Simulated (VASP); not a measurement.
TmIn, 2 atoms in the cell. The structure is cubic, space group Pm-3m (No. 221). The conventional cell has a = 3.739 Å, b = 3.739 Å, c = 3.739 Å, α = 90.00°, β = 90.00°, γ = 90.00°. Tm (site symmetry m-3m) is surrounded by 8 In at 3.24 Å. In (site symmetry m-3m) is surrounded by 8 Tm at 3.24 Å. 

| Quantity | Value |
| --- | --- |
| Program | VASP 6.6.1 |
| Task | relaxation of cell and atoms |
| Functional | r2SCAN |
| Potentials or basis | VASP PAW PBE potentials, release 64 (Tm, In_d) |
| Cutoff | 600 eV |
| k mesh | 7 × 7 × 7 |
| Occupations | methfessel-paxton, width 0.1 eV |
| Spin | collinear spin, ferromagnetic start |
| Starting moments | [2.0, 0.0] μB |
| Further INCAR settings | ALGO = Normal; EDIFF = 1e-07; IBRION = 2; EDIFFG = -0.005; NSW = 60; ISIF = 3 |

Potentials or basis: VASP PAW PBE potentials, release 64 (Tm, In_d).

Command:

```console
$ cat potpaw_PBE.64/Tm/POTCAR potpaw_PBE.64/In_d/POTCAR > POTCAR
$ mpirun -np 1 vasp_std > vasp.out
```

Hardware: 1 thread of AMD EPYC 9R45 96-Core Processor (Zen 5), with other jobs on the host.

Question: How long does it take, and how much memory?

Answer: Run time: 25 min on 1 thread of AMD EPYC 9R45 96-Core Processor (Zen 5), with other jobs on the host, peak memory 0.24 GiB. Counts: scf iterations 169, k points 20, ion steps 7.
